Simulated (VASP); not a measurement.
The cell holds one Si (diamond) (100) slab, with vacuum along c, ions free to move until forces fall under 0.03 eV/Å, no reconstruction beyond this cell, dipole correction on.

Input:

```
CELL_PARAMETERS angstrom
      3.86684     0.00000     0.00000
      0.00000     3.86684     0.00000
      0.00000     0.00000    31.50930
ATOMIC_POSITIONS crystal
  Si 0.25000 0.50000 0.26188
  Si 0.25000 0.00000 0.30480
  Si 0.75000 0.00000 0.34811
  Si 0.75000 0.50000 0.39122
  Si 0.25000 0.50000 0.43475
  Si 0.25000 0.00000 0.47824
  Si 0.75000 0.00000 0.52176
  Si 0.75000 0.50000 0.56525
  Si 0.25000 0.50000 0.60878
  Si 0.25000 0.00000 0.65189
  Si 0.75000 0.00000 0.69520
  Si 0.75000 0.50000 0.73812
```

Method: PBE GGA, VASP's PBE PAW potentials (set 64) (plane waves; VASP 6.6.1). Settings: 400 eV cut-off, 7×7×1 Γ-centred mesh, first-order Methfessel-Paxton smearing of 0.10 eV, potentials Si.

Slab and bulk use different k-meshes, so the surface energy is good to a few per cent at best.

### Question
Predict its surface energy, work function, band gap (on the k-mesh).

### Answer

```
Item                                                        Result
------------------------  ----------------------------------------
surface energy                                           2.15 J/m²
work function                                              5.42 eV
band gap (on the k-mesh)  none (metal, semimetal or under 0.01 eV)
```

Measured: work function 4.91 eV (the computed value is 0.51 eV higher, but this is no clean test of PBE: real Si(100) reconstructs into rows of dimers, which this 1×1 cell can't form, and its unpaired dangling bonds also make the slab metallic), as given by Richard Tran et al., Surface Science (2019), arXiv:1902.07811.

The cell is a thin slab with vacuum, built from Si (diamond): (100) face.
